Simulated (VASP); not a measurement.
For cubic RbI (rock salt), PBEsol GGA, VASP's PBE PAW potentials (set 64) run with VASP gives ε∞ = 2.87, a static ε₀ = 5.31 and a transverse optical mode at 74 cm⁻¹.

Q: Estimate the longitudinal optical frequency at Γ.

A: By the Lyddane-Sachs-Teller relation, ω_LO = ω_TO √(ε₀/ε∞) = 74 × √(5.31/2.87) = 101 cm⁻¹.

Measured: ε∞ 2.60 at 297 K (computed value off by +10.3 %), as given by H. H. Li, Journal of Physical and Chemical Reference Data (1976), doi:10.1063/1.555536 [long-wavelength limit of the electronic terms of a dispersion formula fitted to measured refractive indices over 0.24-64.0 um; lattice terms left out].

The compound is RbI in the rock salt structure. It was relaxed first.
